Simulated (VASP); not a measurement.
# Si in VASP: a series of runs

Runs on Si. Level: PBE. Tasks: single point.

All numbers are computed with VASP 6.6.1; they aren't measurements. Logs are shortened: lines on timing, memory, paths and dates and some standing lists are left out, and cuts for length are marked.

## 1. The cell of the first run

It takes space group P6_3/mmc (No. 194, hexagonal). Conventional cell: a = 2.444 Å, b = 2.444 Å, c = 4.152 Å, α = 90.00°, β = 90.00°, γ = 120.00°. Si (site symmetry -6m2) has 12 Si at 2.44 to 2.51 Å within 3.2 Å.

## 2. Single point, PBE

The input, INCAR:

```
  PREC = Accurate
  ENCUT = 520
  EDIFF = 1E-7
  ISMEAR = -1
  SIGMA = 0.15
  LREAL = F
  LASPH = T
  NELM = 80
  ALGO = Normal
  ISIF = 2
  LWAVE = F
  LCHARG = F
  GGA = PE
  NBANDS = 11
```

The input, KPOINTS:

```
Automatic mesh
0
Gamma
  13 13 7
```

The input, POSCAR:

```
Si
1.0
    2.4440000000      0.0000000000      0.0000000000
   -1.2220000000      2.1165660000      0.0000000000
    0.0000000000      0.0000000000      4.1520000000
Si
2
Direct
    0.3333333333      0.6666666667      0.2500000000
    0.6666666667      0.3333333333      0.7500000000
```

Potentials or basis: VASP PAW PBE potentials, release 64 (Si).

Run with:

```sh
> cat potpaw_PBE.64/Si/POTCAR > POTCAR
> mpirun -np 1 vasp_std > vasp.out
```

OUTCAR:

```text
PREC = Accurate
   ENCUT = 520
   EDIFF = 1E-7
   ISMEAR = -1
   LREAL = F
   LASPH = T
   NELM = 80
   ISIF = 2
   GGA = PE

 ion  position               nearest neighbor table
   1  0.333  0.667  0.250-   2 2.51   2 2.51   2 2.51   2 2.51   2 2.51   2 2.51
   2  0.667  0.333  0.750-   1 2.51   1 2.51   1 2.51   1 2.51   1 2.51   1 2.51

  LATTYP: Found a hexagonal cell.
 ALAT       =     2.4440000000
 C/A-ratio  =     1.6988543372

  Lattice vectors:

 A1 = (   2.4440000000,   0.0000000000,   0.0000000000)
 A2 = (  -1.2220000000,   2.1165660000,   0.0000000000)
 A3 = (   0.0000000000,   0.0000000000,   4.1520000000)

Analysis of symmetry for initial positions (statically):
=====================================================================
 Subroutine PRICEL returns:
 Original cell was already a primitive cell.

 Routine SETGRP: Setting up the symmetry group for a
 hexagonal supercell.

 Subroutine GETGRP returns: Found 24 space group operations
 (whereof 12 operations were pure point group operations)
 out of a pool of 24 trial point group operations.

The static configuration has the point symmetry D_3d.
 The point group associated with its full space group is D_6h.

Analysis of symmetry for dynamics (positions and initial velocities):
=====================================================================
 Subroutine PRICEL returns:
 Original cell was already a primitive cell.

 Routine SETGRP: Setting up the symmetry group for a
 hexagonal supercell.

 Subroutine GETGRP returns: Found 24 space group operations
 (whereof 12 operations were pure point group operations)
 out of a pool of 24 trial point group operations.

The dynamic configuration has the point symmetry D_3d.
 The point group associated with its full space group is D_6h.

 Subroutine INISYM returns: Found 24 space group operations
 (whereof 12 operations are pure point group operations),
 and found     1 'primitive' translations

----------------------------------------------------------------------------------------

                                     Primitive cell

  volume of cell :      21.4778

  direct lattice vectors                    reciprocal lattice vectors
     2.444000000  0.000000000  0.000000000     0.409165303  0.236231707  0.000000000
    -1.222000000  2.116566000  0.000000000     0.000000000  0.472463415  0.000000000
     0.000000000  0.000000000  4.152000000     0.000000000  0.000000000  0.240847784

  length of vectors
     2.444000000  2.443999925  4.152000000     0.472463400  0.472463415  0.240847784

  position of ions in fractional coordinates (direct lattice)
     0.333333333  0.666666667  0.250000000
     0.666666667  0.333333333  0.750000000

  ion indices of the primitive-cell ions
   primitive index   ion index
                 1           1
                 2           2

----------------------------------------------------------------------------------------

 KPOINTS: Automatic mesh

Automatic generation of k-mesh.
 Grid dimensions read from file:
 generate k-points for:   13   13    7

 Generating k-lattice:

  Cartesian coordinates                     Fractional coordinates (reciprocal lattice)
     0.031474254  0.018171670  0.000000000     0.076923077  0.000000000  0.000000000
     0.000000000  0.036343340  0.000000000     0.000000000  0.076923077  0.000000000
     0.000000000  0.000000000  0.034406826     0.000000000  0.000000000  0.142857143

  Length of vectors
     0.036343338  0.036343340  0.034406826

  Shift w.r.t. Gamma in fractional coordinates (k-lattice)
     0.000000000  0.000000000  0.000000000

 Subroutine IBZKPT returns following result:
 ===========================================

 Found     84 irreducible k-points:

 Following reciprocal coordinates:
            Coordinates               Weight
  0.000000  0.000000  0.000000      1.000000
  0.076923  0.000000  0.000000      6.000000
  0.153846  0.000000  0.000000      6.000000
  0.230769  0.000000  0.000000      6.000000
  0.307692  0.000000  0.000000      6.000000
  0.384615  0.000000  0.000000      6.000000
[... 16 lines left out ...]
  0.076923  0.000000  0.142857     12.000000
  0.153846  0.000000  0.142857     12.000000
 [... further k-points ...]
   k-points           NKPTS =     84   k-points in BZ     NKDIM =     84   number of bands    NBANDS=     11
   number of dos      NEDOS =    301   number of ions     NIONS =      2
   total plane-waves  NPLWV =  10368
   dimension x,y,z NGX =    18 NGY =   18 NGZ =   32
   dimension x,y,z NGXF=    36 NGYF=   36 NGZF=   64
   ions per type =               2
   NGX,Y,Z   is equivalent  to a cutoff of  12.24, 12.24, 12.81 a.u.
   NGXF,Y,Z  is equivalent  to a cutoff of  24.49, 24.49, 25.63 a.u.
 SYSTEM =  unknown system
   PREC   = accura    normal or accurate (medium, high low for compatibility)
   ISTART =      0    job   : 0-new  1-cont  2-samecut
   ICHARG =      2    charge: 1-file 2-atom 10-const
   ISPIN  =      1    spin polarized calculation?
   LNONCOLLINEAR =      F non collinear calculations
   LSORBIT =      F    spin-orbit coupling
   LASPH  =      T    aspherical Exc in radial PAW
   ENCUT  =  520.0 eV  38.22 Ry    6.18 a.u.   4.54  4.54  7.72*2*pi/ulx,y,z
   NELM   =     80;   NELMIN=  2; NELMDL= -5     # of ELM steps
   EDIFF  = 0.1E-06   stopping-criterion for ELM
   LREAL  =      F    real-space projection
   EDIFFG = 0.1E-05   stopping-criterion for IOM
   NSW    =      0    number of steps for IOM
   IBRION =     -1    ionic relax: 0-MD 1-quasi-New 2-CG
   NFREE  =      0    steps in history (QN), initial steepest desc. (CG)
   ISIF   =      2    stress and relaxation
   ISYM   =      2    0-nonsym 1-usesym 2-fastsym
   POTIM  = 0.5000    time-step for ionic-motion
   TEBEG  =    0.0;   TEEND  =   0.0 temperature during run
   PSTRESS=    0.0 pullay stress
   NELECT =       8.0000    total number of electrons
   NUPDOWN=      -1.0000    fix difference up-down
   EMIN   =  10.00;   EMAX   =-10.00  energy-range for DOS
   EFERMI =   0.00;   METHOD = LEGACY
   ISMEAR =    -1;   SIGMA  =   0.15  broadening in eV -4-tet -1-fermi 0-gaus
   EFERMI_NEDOS =   21; number of points for ismear=-14 and -15
   IALGO  =     38    algorithm
   IMIX   =      4    mixing-type and parameters
     AMIX     =   0.40;   BMIX     =  1.00
     AMIX_MAG =   1.60;   BMIX_MAG =  1.00
  volume/ion in A,a.u.               =      10.74        72.47
  Fermi-wavevector in a.u.,A,eV,Ry     =   1.177899  2.225906 18.877348  1.387446
  Thomas-Fermi vector in A             =   2.314237
   LORBIT       =      0    0 simple, 1 ext, 2 COOP (PROOUT), +10 PAW based schemes
   GGA     = PE    functional components
   LHFCALC =     F    Hartree Fock is set to
   AEXX    =    0.0000 exact exchange contribution
   IVDW    =     0    specifies the selected vdW correction
   LEPSILON=     F    determine dielectric tensor
   LRPA    =     F    only Hartree local field effects (RPA)
 non-spin polarized calculation
  energy-cutoff  :      520.00
  volume of cell :       21.48
 maximum number of plane-waves:       598
   NGX =  9   NGY =  9   NGZ = 15

 number of electron       8.0000001 magnetization

 Free energy of the ion-electron system (eV)
  ---------------------------------------------------
  ext. energy  EPLUGINS =         0.00000000
  ---------------------------------------------------
  free energy    TOTEN  =        -9.00533032 eV

  energy without entropy =       -8.95360550  energy(sigma->0) =       -8.97946791

 E-fermi :  14.5552     XC(G=0): -12.4400

 val. band max:       14.5321129912   @ k =   0.3077   0.1538   0.2857
 cond. band min:      14.5772669112   @ k =   0.2308   0.2308   0.4286
 fundamental gap:      0.0451539200
 Fermi energy:        14.5551750033

 k-point     1 :       0.0000    0.0000    0.0000
  band No.  band energies     occupation
      1      -2.9078      2.00000
      2       5.3096      2.00000
      3       5.3461      2.00000
      4      26.0479      0.00000
      5      26.0479      0.00000
      6      26.3968      0.00000
      7      26.4330      0.00000
      8      26.4330      0.00000
      9      28.5656      0.00000
     10      30.8720      0.00000
     11      31.9317      0.00000

 k-point     2 :       0.0769    0.0000    0.0000
  band No.  band energies     occupation
      1      -2.7160      2.00000
      2       5.4888      2.00000
      3       5.5312      2.00000
      4      22.9121      0.00000
      5      24.2981      0.00000
      6      25.7176      0.00000
      7      27.5978      0.00000
      8      28.4780      0.00000
      9      28.5614      0.00000
     10      29.9426      0.00000
     11      30.6230      0.00000

 k-point     3 :       0.1538    0.0000    0.0000
  band No.  band energies     occupation
      1      -2.1421      2.00000
      2       6.0262      2.00000
      3       6.0818      2.00000
      4      19.1637      0.00000
      5      22.6931      0.00000
      6      24.3080      0.00000
      7      26.1876      0.00000
      8      26.6598      0.00000
      9      29.0111      0.00000
     10      29.0747      0.00000
     11      29.4291      0.00000

 k-point     4 :       0.2308    0.0000    0.0000
  band No.  band energies     occupation
      1      -1.1902      2.00000
      2       6.9215      2.00000
      3       6.9803      2.00000
      4      15.5751      0.00223
      5      21.4104      0.00000
      6      22.1165      0.00000
      7      23.2008      0.00000
      8      24.2557      0.00000
      9      28.0017      0.00000
     10      29.0249      0.00000
     11      29.0705      0.00000
[... 239 lines left out ...]
 k-point    22 :       0.0000    0.0000    0.1429
  band No.  band energies     occupation
      1      -2.7359      2.00000
      2       3.1781      2.00000
      3       7.7791      2.00000
      4      23.8028      0.00000
      5      26.1750      0.00000
      6      26.1750      0.00000
      7      26.5721      0.00000
      8      26.5721      0.00000
      9      30.5149      0.00000
     10      30.9995      0.00000
     11      31.0007      0.00000

 k-point    23 :       0.0769    0.0000    0.1429
  band No.  band energies     occupation
      1      -2.5443      2.00000
      2       3.3629      2.00000
      3       7.9577      2.00000
      4      22.8908      0.00000
      5      24.1493      0.00000
      6      24.4383      0.00000
      7      26.5736      0.00000
      8      28.3849      0.00000
      9      28.4934      0.00000
     10      29.5374      0.00000
     11      30.6620      0.00000

 k-point    24 :       0.1538    0.0000    0.1429
  band No.  band energies     occupation
      1      -1.9710      2.00000
      2       3.9156      2.00000
      3       8.4901      2.00000
      4      19.2942      0.00000
      5      22.8359      0.00000
      6      23.8609      0.00000
      7      24.3402      0.00000
      8      26.3412      0.00000
      9      27.7784      0.00000
     10      28.6570      0.00000
     11      31.1185      0.00000

 [... further k-points ...]
[... 5 lines left out ...]
  --------------------------------------------------------------------------------------
  -------------------------------------------------------------------------------------
  Total        6.5689096      6.5689090      6.6805661     -0.0000000      0.0000000      0.0000000
  in kB      490.0196583    490.0196181    498.3488797     -0.0000000      0.0000000      0.0000000
  external PRESSURE =     492.7960520 kB  Pullay stress =       0.0000000 kB

 VOLUME and BASIS-vectors are now :
 -----------------------------------------------------------------------------
  energy-cutoff  :      520.00
  volume of cell :       21.48
      direct lattice vectors                 reciprocal lattice vectors
     2.444000000  0.000000000  0.000000000     0.409165303  0.236231707  0.000000000
    -1.222000000  2.116566000  0.000000000     0.000000000  0.472463415  0.000000000
     0.000000000  0.000000000  4.152000000     0.000000000  0.000000000  0.240847784

 POSITION                                       TOTAL-FORCE (eV/Angst)
 -----------------------------------------------------------------------------------
     -0.00000      1.41104      1.03800         0.000000      0.000000      0.000000
      1.22200      0.70552      3.11400        -0.000000     -0.000000      0.000000
 -----------------------------------------------------------------------------------
    total drift:                                0.000000     -0.000000     -0.000000

  FREE ENERGIE OF THE ION-ELECTRON SYSTEM (eV)
  ---------------------------------------------------
  free  energy   TOTEN  =        -9.0053303219 eV

  energy  without entropy=       -8.9536055038  energy(sigma->0) =       -8.97946791
```

Run time: 13 s. Hardware: 1 thread of Intel Xeon 6975P-C, shared host; peak memory 0.13 GiB.

What came out:

```yaml
Free_energy: -9.0053 eV
Pressure: 49.3 GPa
Band_gap_on_the_k_mesh: zero (band 4 reaches 26.05 eV, above the bottom of band 5 at 11.40 eV)
```

## 3. Single point, PBE

The input, INCAR:

```
SYSTEM = Si
PREC = Accurate ; ENCUT = 520
EDIFF = 1E-6 ; ISMEAR = -1
SIGMA = 0.15 ; LREAL = .FALSE.
LASPH = .TRUE. ; NELM = 100
ALGO = Normal ; ISIF = 2
LWAVE = .FALSE. ; LCHARG = .FALSE.
GGA = PE ; NBANDS = 11
```

The input, KPOINTS:

```
regular mesh
0
G
  13 13 7
  0 0 0
```

Edit POSCAR of step 2 so:

```diff
@@ -8,3 +8,3 @@
 Direct
-    0.3333333333      0.6666666667      0.2500000000
+    0.3097101626      0.6194203252      0.2500000000
     0.6666666667      0.3333333333      0.7500000000
```

Potentials or basis: VASP PAW PBE potentials, release 64 (Si).

Run with:

```sh
> cat potpaw_PBE.64/Si/POTCAR > POTCAR
> mpirun -np 1 vasp_std > vasp.out
```

Wall time 20 s (1 thread of Intel Xeon 6975P-C, shared host); peak memory 0.15 GiB.

The run converged. Its results:

- Free energy: -9.0010 eV
- Pressure: 49.5 GPa
- Largest force: 0.082 eV/Å
- Band gap on the k mesh: zero (band 4 reaches 25.87 eV, above the bottom of band 5 at 11.36 eV)

Forces on the atoms (eV/Å):
```
Si   0.000  0.082  0.000
Si   0.000 -0.082  0.000
```

Stress tensor (GPa, compression positive):
```
49.19  0.00  0.00
 0.00 49.02  0.00
 0.00  0.00 50.41
```

Levels at points of the mesh, in eV from the Fermi level:
| k point | band 1 | band 2 | band 3 | band 4 | band 5 | band 6 | band 7 | band 8 | band 9 |
| --- | --- | --- | --- | --- | --- | --- | --- | --- | --- |
| (0.00, 0.00, 0.00) | -17.46 | -9.24 | -9.21 | 11.32 | 11.45 | 11.87 | 11.91 | 12.10 | 14.02 |

## 4. Single point, PBE

The input, INCAR:

```
SYSTEM = Si
ALGO     = Normal         ! electronic algorithm
EDIFF    = 1E-7           ! SCF threshold, eV
ENCUT    = 520            ! plane-wave cutoff, eV
GGA      = PE             ! functional
ISIF     = 2              ! what is computed and relaxed
ISMEAR   = -1             ! smearing method
LASPH    = .TRUE.         ! aspherical terms in the spheres
LCHARG   = .FALSE.        ! write CHGCAR
LREAL    = .FALSE.        ! projectors in reciprocal space
LWAVE    = .FALSE.        ! write WAVECAR
NBANDS   = 11             ! bands
NELM     = 60             ! most SCF steps
PREC     = Accurate       ! precision mode
SIGMA    = 0.15           ! smearing width, eV
```

The input, KPOINTS:

```
k-points
0
G
  13 13 7
  0 0 0
```

Edit POSCAR of step 3 so:

```diff
@@ -8,3 +8,3 @@
 Direct
-    0.3097101626      0.6194203252      0.2500000000
+    0.3215217480      0.6430434959      0.2500000000
     0.6666666667      0.3333333333      0.7500000000
```

Run with:

```sh
> cat potpaw_PBE.64/Si/POTCAR > POTCAR
> mpirun -np 1 vasp_std > vasp.out
```

Wall time 22 s (1 thread of Intel Xeon 6975P-C, shared host); peak memory 0.15 GiB.

The run converged. Its results:

```yaml
Free_energy: -9.0042 eV
Pressure: 49.3 GPa
Largest_force: 0.044 eV/Å
Band_gap_on_the_k_mesh: zero (band 4 reaches 25.99 eV, above the bottom of band 5 at 11.39 eV)
```

Forces on the atoms (eV/Å):
```
Si   0.000  0.044  0.000
Si   0.000 -0.044  0.000
```

Stress tensor (GPa, compression positive):
```
49.08  0.00  0.00
 0.00 48.98  0.00
 0.00  0.00 49.99
```

Levels at points of the mesh, in eV from the Fermi level:
```csv
k point,band 1,band 2,band 3,band 4,band 5,band 6,band 7,band 8,band 9
"(0.00, 0.00, 0.00)",-17.46,-9.24,-9.21,11.44,11.47,11.87,11.89,11.93,14.01
```
